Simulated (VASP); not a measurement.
# YZn (Fm-3m) in VASP: a series of runs

Runs on YZn. Level: PBEsol. Tasks: single point.

Program: VASP 6.6.1. These are calculated values, not measurements. Logs are shortened: lines on timing, memory, paths and dates and some standing lists are left out, and cuts for length are marked.

**1. The crystal as given**

It takes space group Fm-3m (No. 225, cubic). The conventional cell has a = 5.926 Å, b = 5.926 Å, c = 5.926 Å, α = 90.00°, β = 90.00°, γ = 90.00°. Y (site symmetry m-3m) is surrounded by 6 Zn at 2.96 Å. Zn (site symmetry m-3m) is surrounded by 6 Y at 2.96 Å.

The cell comes from a database or a generator and needn't be the stable form of this composition.

**2. Single point, PBEsol**

Input file INCAR:

```
ALGO = Normal ; EDIFF = 1E-6
ENCUT = 520 ; GGA = PS
ISIF = 2 ; ISMEAR = 1
LASPH = True ; LCHARG = True
LELF = True ; LREAL = False
LVHAR = True ; LWAVE = False
NBANDS = 18 ; NELM = 100
PREC = Accurate ; SIGMA = 0.1
```

Input file KPOINTS:

```
k-points
0
Gamma
  7 7 7
```

Input file POSCAR:

```
YZn
1.0
    0.0000000000      2.9629870000      2.9629870000
    2.9629870000      0.0000000000      2.9629870000
    2.9629870000      2.9629870000      0.0000000000
Y Zn
1 1
Direct
    0.0000000000      0.0000000000      0.0000000000
    0.5000000000      0.5000000000      0.5000000000
```

Potentials or basis: VASP PAW PBE potentials, release 64 (Y_sv, Zn).

Command:

```sh
> cat potpaw_PBE.64/Y_sv/POTCAR potpaw_PBE.64/Zn/POTCAR > POTCAR
> mpirun -np 1 vasp_std > vasp.out
```

OUTCAR:

```text
EDIFF = 1E-6
   ENCUT = 520
   GGA = PS
   ISIF = 2
   ISMEAR = 1
   LASPH = True
   LREAL = False
   NELM = 100
   PREC = Accurate

 ion  position               nearest neighbor table
   1  0.000  0.000  0.000-   2 2.96   2 2.96   2 2.96   2 2.96   2 2.96   2 2.96
   2  0.500  0.500  0.500-   1 2.96   1 2.96   1 2.96   1 2.96   1 2.96   1 2.96

  LATTYP: Found a face centered cubic cell.
 ALAT       =     5.9259740000

  Lattice vectors:

 A1 = (   0.0000000000,   2.9629870000,   2.9629870000)
 A2 = (   2.9629870000,   0.0000000000,   2.9629870000)
 A3 = (   2.9629870000,   2.9629870000,   0.0000000000)

Analysis of symmetry for initial positions (statically):
=====================================================================
 Subroutine PRICEL returns:
 Original cell was already a primitive cell.

 Routine SETGRP: Setting up the symmetry group for a
 face centered cubic supercell.

 Subroutine GETGRP returns: Found 48 space group operations
 (whereof 48 operations were pure point group operations)
 out of a pool of 48 trial point group operations.

The static configuration has the point symmetry O_h .

Analysis of symmetry for dynamics (positions and initial velocities):
=====================================================================
 Subroutine PRICEL returns:
 Original cell was already a primitive cell.

 Routine SETGRP: Setting up the symmetry group for a
 face centered cubic supercell.

 Subroutine GETGRP returns: Found 48 space group operations
 (whereof 48 operations were pure point group operations)
 out of a pool of 48 trial point group operations.

The dynamic configuration has the point symmetry O_h .

 Subroutine INISYM returns: Found 48 space group operations
 (whereof 48 operations are pure point group operations),
 and found     1 'primitive' translations

----------------------------------------------------------------------------------------

                                     Primitive cell

  volume of cell :      52.0259

  direct lattice vectors                    reciprocal lattice vectors
     0.000000000  2.962987000  2.962987000    -0.168748631  0.168748631  0.168748631
     2.962987000  0.000000000  2.962987000     0.168748631 -0.168748631  0.168748631
     2.962987000  2.962987000  0.000000000     0.168748631  0.168748631 -0.168748631

  length of vectors
     4.190296401  4.190296401  4.190296401     0.292281203  0.292281203  0.292281203

  position of ions in fractional coordinates (direct lattice)
     0.000000000  0.000000000  0.000000000
     0.500000000  0.500000000  0.500000000

  ion indices of the primitive-cell ions
   primitive index   ion index
                 1           1
                 2           2

----------------------------------------------------------------------------------------

 KPOINTS: k-points

Automatic generation of k-mesh.
 Grid dimensions read from file:
 generate k-points for:    7    7    7

 Generating k-lattice:

  Cartesian coordinates                     Fractional coordinates (reciprocal lattice)
    -0.024106947  0.024106947  0.024106947     0.142857143  0.000000000  0.000000000
     0.024106947 -0.024106947  0.024106947     0.000000000  0.142857143  0.000000000
     0.024106947  0.024106947 -0.024106947     0.000000000  0.000000000  0.142857143

  Length of vectors
     0.041754458  0.041754458  0.041754458

  Shift w.r.t. Gamma in fractional coordinates (k-lattice)
     0.000000000  0.000000000  0.000000000

 Subroutine IBZKPT returns following result:
 ===========================================

 Found     20 irreducible k-points:

 Following reciprocal coordinates:
            Coordinates               Weight
  0.000000  0.000000  0.000000      1.000000
  0.142857  0.000000  0.000000      8.000000
  0.285714  0.000000  0.000000      8.000000
  0.428571  0.000000  0.000000      8.000000
  0.142857  0.142857  0.000000      6.000000
  0.285714  0.142857  0.000000     24.000000
[... 12 lines left out ...]
 -0.428571  0.428571  0.142857     24.000000
 -0.285714  0.428571  0.142857     24.000000
   k-points           NKPTS =     20   k-points in BZ     NKDIM =     20   number of bands    NBANDS=     18
   number of dos      NEDOS =    301   number of ions     NIONS =      2
   total plane-waves  NPLWV =  32768
   dimension x,y,z NGX =    32 NGY =   32 NGZ =   32
   dimension x,y,z NGXF=    64 NGYF=   64 NGZF=   64
   ions per type =               1   1
   NGX,Y,Z   is equivalent  to a cutoff of  12.70, 12.70, 12.70 a.u.
   NGXF,Y,Z  is equivalent  to a cutoff of  25.39, 25.39, 25.39 a.u.
 SYSTEM =  unknown system
   PREC   = accura    normal or accurate (medium, high low for compatibility)
   ISTART =      0    job   : 0-new  1-cont  2-samecut
   ICHARG =      2    charge: 1-file 2-atom 10-const
   ISPIN  =      1    spin polarized calculation?
   LNONCOLLINEAR =      F non collinear calculations
   LSORBIT =      F    spin-orbit coupling
   LASPH  =      T    aspherical Exc in radial PAW
   ENCUT  =  520.0 eV  38.22 Ry    6.18 a.u.   7.79  7.79  7.79*2*pi/ulx,y,z
   NELM   =    100;   NELMIN=  2; NELMDL= -5     # of ELM steps
   EDIFF  = 0.1E-05   stopping-criterion for ELM
   LREAL  =      F    real-space projection
   EDIFFG = 0.1E-04   stopping-criterion for IOM
   NSW    =      0    number of steps for IOM
   IBRION =     -1    ionic relax: 0-MD 1-quasi-New 2-CG
   NFREE  =      0    steps in history (QN), initial steepest desc. (CG)
   ISIF   =      2    stress and relaxation
   ISYM   =      2    0-nonsym 1-usesym 2-fastsym
   POTIM  = 0.5000    time-step for ionic-motion
   TEBEG  =    0.0;   TEEND  =   0.0 temperature during run
   PSTRESS=    0.0 pullay stress
   NELECT =      23.0000    total number of electrons
   NUPDOWN=      -1.0000    fix difference up-down
   EMIN   =  10.00;   EMAX   =-10.00  energy-range for DOS
   EFERMI =   0.00;   METHOD = LEGACY
   ISMEAR =     1;   SIGMA  =   0.10  broadening in eV -4-tet -1-fermi 0-gaus
   EFERMI_NEDOS =   21; number of points for ismear=-14 and -15
   IALGO  =     38    algorithm
   IMIX   =      4    mixing-type and parameters
     AMIX     =   0.40;   BMIX     =  1.00
     AMIX_MAG =   1.60;   BMIX_MAG =  1.00
  volume/ion in A,a.u.               =      26.01       175.54
  Fermi-wavevector in a.u.,A,eV,Ry     =   1.247128  2.356730 21.161526  1.555328
  Thomas-Fermi vector in A             =   2.381274
   LORBIT       =      0    0 simple, 1 ext, 2 COOP (PROOUT), +10 PAW based schemes
   GGA     = PS    functional components
   LHFCALC =     F    Hartree Fock is set to
   AEXX    =    0.0000 exact exchange contribution
   IVDW    =     0    specifies the selected vdW correction
   LEPSILON=     F    determine dielectric tensor
   LRPA    =     F    only Hartree local field effects (RPA)
 non-spin polarized calculation
 Methfessel and Paxton  Order N= 1 SIGMA  =   0.10
  energy-cutoff  :      520.00
  volume of cell :       52.03
 maximum number of plane-waves:      1416
   NGX = 15   NGY = 15   NGZ = 15

 number of electron      22.9999986 magnetization

 Free energy of the ion-electron system (eV)
  ---------------------------------------------------
  ext. energy  EPLUGINS =         0.00000000
  ---------------------------------------------------
  free energy    TOTEN  =        -8.47913679 eV

  energy without entropy =       -8.47603550  energy(sigma->0) =       -8.47810303

 E-fermi :   2.2244     XC(G=0):  -9.8629

 val. band max:        2.2239862912   @ k =   0.4286   0.2857   0.0000
 cond. band min:       2.2317263146   @ k =   0.4286   0.2857   0.1429
 fundamental gap:      0.0077400234
 Fermi energy:         2.2244047049

 k-point     1 :       0.0000    0.0000    0.0000
  band No.  band energies     occupation
      1     -40.6116      2.00000
      2     -20.5485      2.00000
      3     -20.5485      2.00000
      4     -20.5485      2.00000
      5      -4.9975      2.00000
      6      -4.9975      2.00000
[... 10 lines left out ...]
     17       7.1480      0.00000
     18       7.1480      0.00000

 k-point     2 :       0.1429    0.0000    0.0000
  band No.  band energies     occupation
      1     -40.6100      2.00000
      2     -20.5744      2.00000
      3     -20.5524      2.00000
      4     -20.5524      2.00000
      5      -4.9771      2.00000
      6      -4.9771      2.00000
[... 10 lines left out ...]
     17       8.2291      0.00000
     18       8.2291      0.00000

 k-point     3 :       0.2857    0.0000    0.0000
  band No.  band energies     occupation
      1     -40.6064      2.00000
      2     -20.6317      2.00000
      3     -20.5613      2.00000
      4     -20.5613      2.00000
      5      -4.9315      2.00000
      6      -4.9315      2.00000
[... 10 lines left out ...]
     17       9.7540      0.00000
     18      10.0253      0.00000

 k-point     4 :       0.4286    0.0000    0.0000
  band No.  band energies     occupation
      1     -40.6035      2.00000
      2     -20.6770      2.00000
      3     -20.5683      2.00000
      4     -20.5683      2.00000
      5      -4.8965      2.00000
      6      -4.8965      2.00000
[... 291 lines left out ...]
      4     -20.5815      2.00000
      5      -4.9405      2.00000
      6      -4.8975      2.00000
[... 10 lines left out ...]
     17       7.8926      0.00000
     18       8.8168      0.00000

 k-point    19 :      -0.4286    0.4286    0.1429
  band No.  band energies     occupation
      1     -40.6009      2.00000
      2     -20.6538      2.00000
      3     -20.6074      2.00000
      4     -20.5953      2.00000
      5      -4.9617      2.00000
      6      -4.9342      2.00000
[... 10 lines left out ...]
     17       6.4669      0.00000
     18       8.0510      0.00000

 k-point    20 :      -0.2857    0.4286    0.1429
  band No.  band energies     occupation
      1     -40.6007      2.00000
      2     -20.6372      2.00000
      3     -20.6319      2.00000
      4     -20.5936      2.00000
      5      -4.9596      2.00000
      6      -4.9011      2.00000
[... 10 lines left out ...]
     17       6.8449      0.00000
     18       8.0893      0.00000

------------------------ aborting loop because EDIFF is reached ----------------------------------------

  FORCE on cell =-STRESS in cart. coord.  units (eV):
  Direction    XX          YY          ZZ          XY          YZ          ZX
  --------------------------------------------------------------------------------------
  -------------------------------------------------------------------------------------
  Total       -0.8256625     -0.8256625     -0.8256625     -0.0000000     -0.0000000     -0.0000000
  in kB      -25.4269278    -25.4269278    -25.4269278     -0.0000000     -0.0000000     -0.0000000
  external PRESSURE =     -25.4269278 kB  Pullay stress =       0.0000000 kB

 VOLUME and BASIS-vectors are now :
 -----------------------------------------------------------------------------
  energy-cutoff  :      520.00
  volume of cell :       52.03
      direct lattice vectors                 reciprocal lattice vectors
     0.000000000  2.962987000  2.962987000    -0.168748631  0.168748631  0.168748631
     2.962987000  0.000000000  2.962987000     0.168748631 -0.168748631  0.168748631
     2.962987000  2.962987000  0.000000000     0.168748631  0.168748631 -0.168748631

 POSITION                                       TOTAL-FORCE (eV/Angst)
 -----------------------------------------------------------------------------------
      0.00000      0.00000      0.00000         0.000000      0.000000      0.000000
      2.96299      2.96299      2.96299        -0.000000     -0.000000     -0.000000
 -----------------------------------------------------------------------------------
    total drift:                                0.000000     -0.000000      0.000000

  FREE ENERGIE OF THE ION-ELECTRON SYSTEM (eV)
  ---------------------------------------------------
  free  energy   TOTEN  =        -8.4791367901 eV

  energy  without entropy=       -8.4760354957  energy(sigma->0) =       -8.47810303
```

Run time: 20 s. Hardware: 1 thread of AMD EPYC 7R13 (Zen 3), shared host; peak memory 0.17 GiB.

Results:

- Free energy: -8.4791 eV
- Pressure: -2.5 GPa
- Band gap on the k mesh: none (metal or under the smearing width)

Caveat: the PAW data sets were made with another functional, which shifts forces and pressure a little.

**3. Single point, PBEsol**

Input file INCAR:

```
PREC     = Accurate       # precision mode
ENCUT    = 520            # plane-wave cutoff, eV
EDIFF    = 1E-6           # SCF threshold, eV
ISMEAR   = 1              # smearing method
SIGMA    = 0.1            # smearing width, eV
LREAL    = False          # projectors in reciprocal space
LASPH    = True           # aspherical terms in the spheres
NELM     = 100            # most SCF steps
ALGO     = Fast           # electronic algorithm
ISIF     = 2              # what is computed and relaxed
LWAVE    = False          # write WAVECAR
LCHARG   = False          # write CHGCAR
LDIPOL   = True         
IDIPOL   = 3            
DIPOL    = 0.5 0.5 0.500
GGA      = PS             # functional
NBANDS   = 56             # bands
```

Input file KPOINTS:

```
regular mesh
0
Gamma
  4 4 1
```

Input file POSCAR:

```
YZn
1.0
    4.1902964005      0.0000000000      0.0000000000
    0.0000000000      4.1902964005      0.0000000000
    0.0000000000      0.0000000000     20.8889610000
Y Zn
4 4
Direct
    0.0000000000      0.0000000000      0.2872330510
    0.5000000000      0.5000000000      0.4290776837
    0.0000000000      0.0000000000      0.5709223163
    0.5000000000      0.5000000000      0.7127669490
    0.5000000000      0.5000000000      0.2872330510
    0.0000000000      0.0000000000      0.4290776837
    0.5000000000      0.5000000000      0.5709223163
    0.0000000000      0.0000000000      0.7127669490
```

Potentials or basis: VASP PAW PBE potentials, release 64 (Y_sv, Zn).

Command:

```sh
> cat potpaw_PBE.64/Y_sv/POTCAR potpaw_PBE.64/Zn/POTCAR > POTCAR
> mpirun -np 1 vasp_std > vasp.out
```

OUTCAR:

```text
PREC = Accurate
   ENCUT = 520
   EDIFF = 1E-6
   ISMEAR = 1
   LREAL = False
   LASPH = True
   NELM = 100
   ISIF = 2
   GGA = PS

 ion  position               nearest neighbor table
   1  0.000  0.000  0.287-   5 2.96   5 2.96   5 2.96   5 2.96   6 2.96   2 4.19   2 4.19   2 4.19
                             2 4.19
   2  0.500  0.500  0.429-   7 2.96   6 2.96   6 2.96   6 2.96   6 2.96   5 2.96   3 4.19   3 4.19
                             3 4.19   3 4.19   1 4.19   1 4.19   1 4.19   1 4.19
   3  0.000  0.000  0.571-   6 2.96   7 2.96   7 2.96   7 2.96   7 2.96   8 2.96   2 4.19   2 4.19
                             2 4.19   2 4.19   4 4.19   4 4.19   4 4.19   4 4.19
   4  0.500  0.500  0.713-   8 2.96   8 2.96   8 2.96   8 2.96   7 2.96   3 4.19   3 4.19   3 4.19
                             3 4.19
   5  0.500  0.500  0.287-   1 2.96   1 2.96   1 2.96   1 2.96   2 2.96
[... 565 lines left out ...]
  energy-cutoff  :      520.00
  volume of cell :      366.78
      direct lattice vectors                 reciprocal lattice vectors
     4.190296401  0.000000000  0.000000000     0.238646603  0.000000000  0.000000000
     0.000000000  4.190296401  0.000000000     0.000000000  0.238646603  0.000000000
     0.000000000  0.000000000 20.888961000     0.000000000  0.000000000  0.047872175

 POSITION                                       TOTAL-FORCE (eV/Angst)
 -----------------------------------------------------------------------------------
      0.00000      0.00000      6.00000        -0.000000      0.000000      0.168726
      2.09515      2.09515      8.96299        -0.000000      0.000000     -0.231410
      0.00000      0.00000     11.92597         0.000000      0.000000      0.231410
      2.09515      2.09515     14.88896         0.000000     -0.000000     -0.168726
      2.09515      2.09515      6.00000         0.000000      0.000000      0.300023
      0.00000      0.00000      8.96299         0.000000     -0.000000      0.051711
      2.09515      2.09515     11.92597         0.000000      0.000000     -0.051711
      0.00000      0.00000     14.88896         0.000000      0.000000     -0.300023
 -----------------------------------------------------------------------------------
    total drift:                                0.000000      0.000000     -0.000000

  FREE ENERGIE OF THE ION-ELECTRON SYSTEM (eV)
  ---------------------------------------------------
  free  energy   TOTEN  =       -31.8502770141 eV

  energy  without entropy=      -31.8408718054  energy(sigma->0) =      -31.84714194

 vacuum level on the upper side and lower side of the slab         2.981         2.981
```

OSZICAR:

```text
N       E                     dE             d eps       ncg     rms          rms(c)
DAV:   1     0.706159920263E+03    0.70616E+03   -0.42299E+04   688   0.163E+03
DAV:   2     0.443216211089E+02   -0.66184E+03   -0.64728E+03   680   0.428E+02
DAV:   3    -0.265761148980E+02   -0.70898E+02   -0.68856E+02   888   0.130E+02
[... 41 lines left out ...]
RMM:  45    -0.318502746252E+02   -0.10902E-05   -0.17939E-05   464   0.700E-03    0.530E-02
RMM:  46    -0.318502756143E+02   -0.98914E-06   -0.16285E-05   446   0.666E-03    0.535E-02
RMM:  47    -0.318502763099E+02   -0.69555E-06   -0.12990E-05   428   0.654E-03    0.539E-02
RMM:  48    -0.318502768181E+02   -0.50817E-06   -0.11605E-05   443   0.642E-03    0.542E-02
RMM:  49    -0.318502770141E+02   -0.19602E-06   -0.82825E-06   427   0.621E-03
   1 F= -.31850277E+02 E0= -.31847142E+02  d E =-.940521E-02
```

Run time: 8.4 min. Hardware: 1 thread of AMD EPYC 7R13 (Zen 3), shared host; peak memory 0.43 GiB.

Results:

```yaml
Free_energy: -31.8503 eV
Largest_force: 0.300 eV/Å
Band_gap_on_the_k_mesh: none (metal or under the smearing width)
```

Forces in eV/Å, atoms in the order of the input:
```
Y    0.000  0.000  0.169
Y    0.000  0.000 -0.231
Y    0.000  0.000  0.231
Y    0.000  0.000 -0.169
Zn   0.000  0.000  0.300
Zn   0.000  0.000  0.052
Zn   0.000  0.000 -0.052
Zn   0.000  0.000 -0.300
```

Levels at points of the mesh, in eV from the Fermi level:
```tsv
k point	band 42	band 43	band 44	band 45	band 46	band 47	band 48	band 49	band 50	band 51
(0.00, 0.00, 0.00)	-0.54	-0.09	0.08	0.30	0.70	0.76	1.32	1.53	1.53	1.55
(0.50, 0.00, 0.00)	-2.37	-1.66	-1.66	-0.24	-0.24	0.03	0.03	0.13	0.13	0.29
(0.50, 0.50, 0.00)	-0.81	-0.65	-0.65	-0.28	-0.28	0.41	0.41	0.63	0.63	0.70
```

Caveat: the k mesh is coarse (spacing up to 0.37 Å⁻¹), so the values aren't converged; the PAW data sets were made with another functional, which shifts forces and pressure a little.
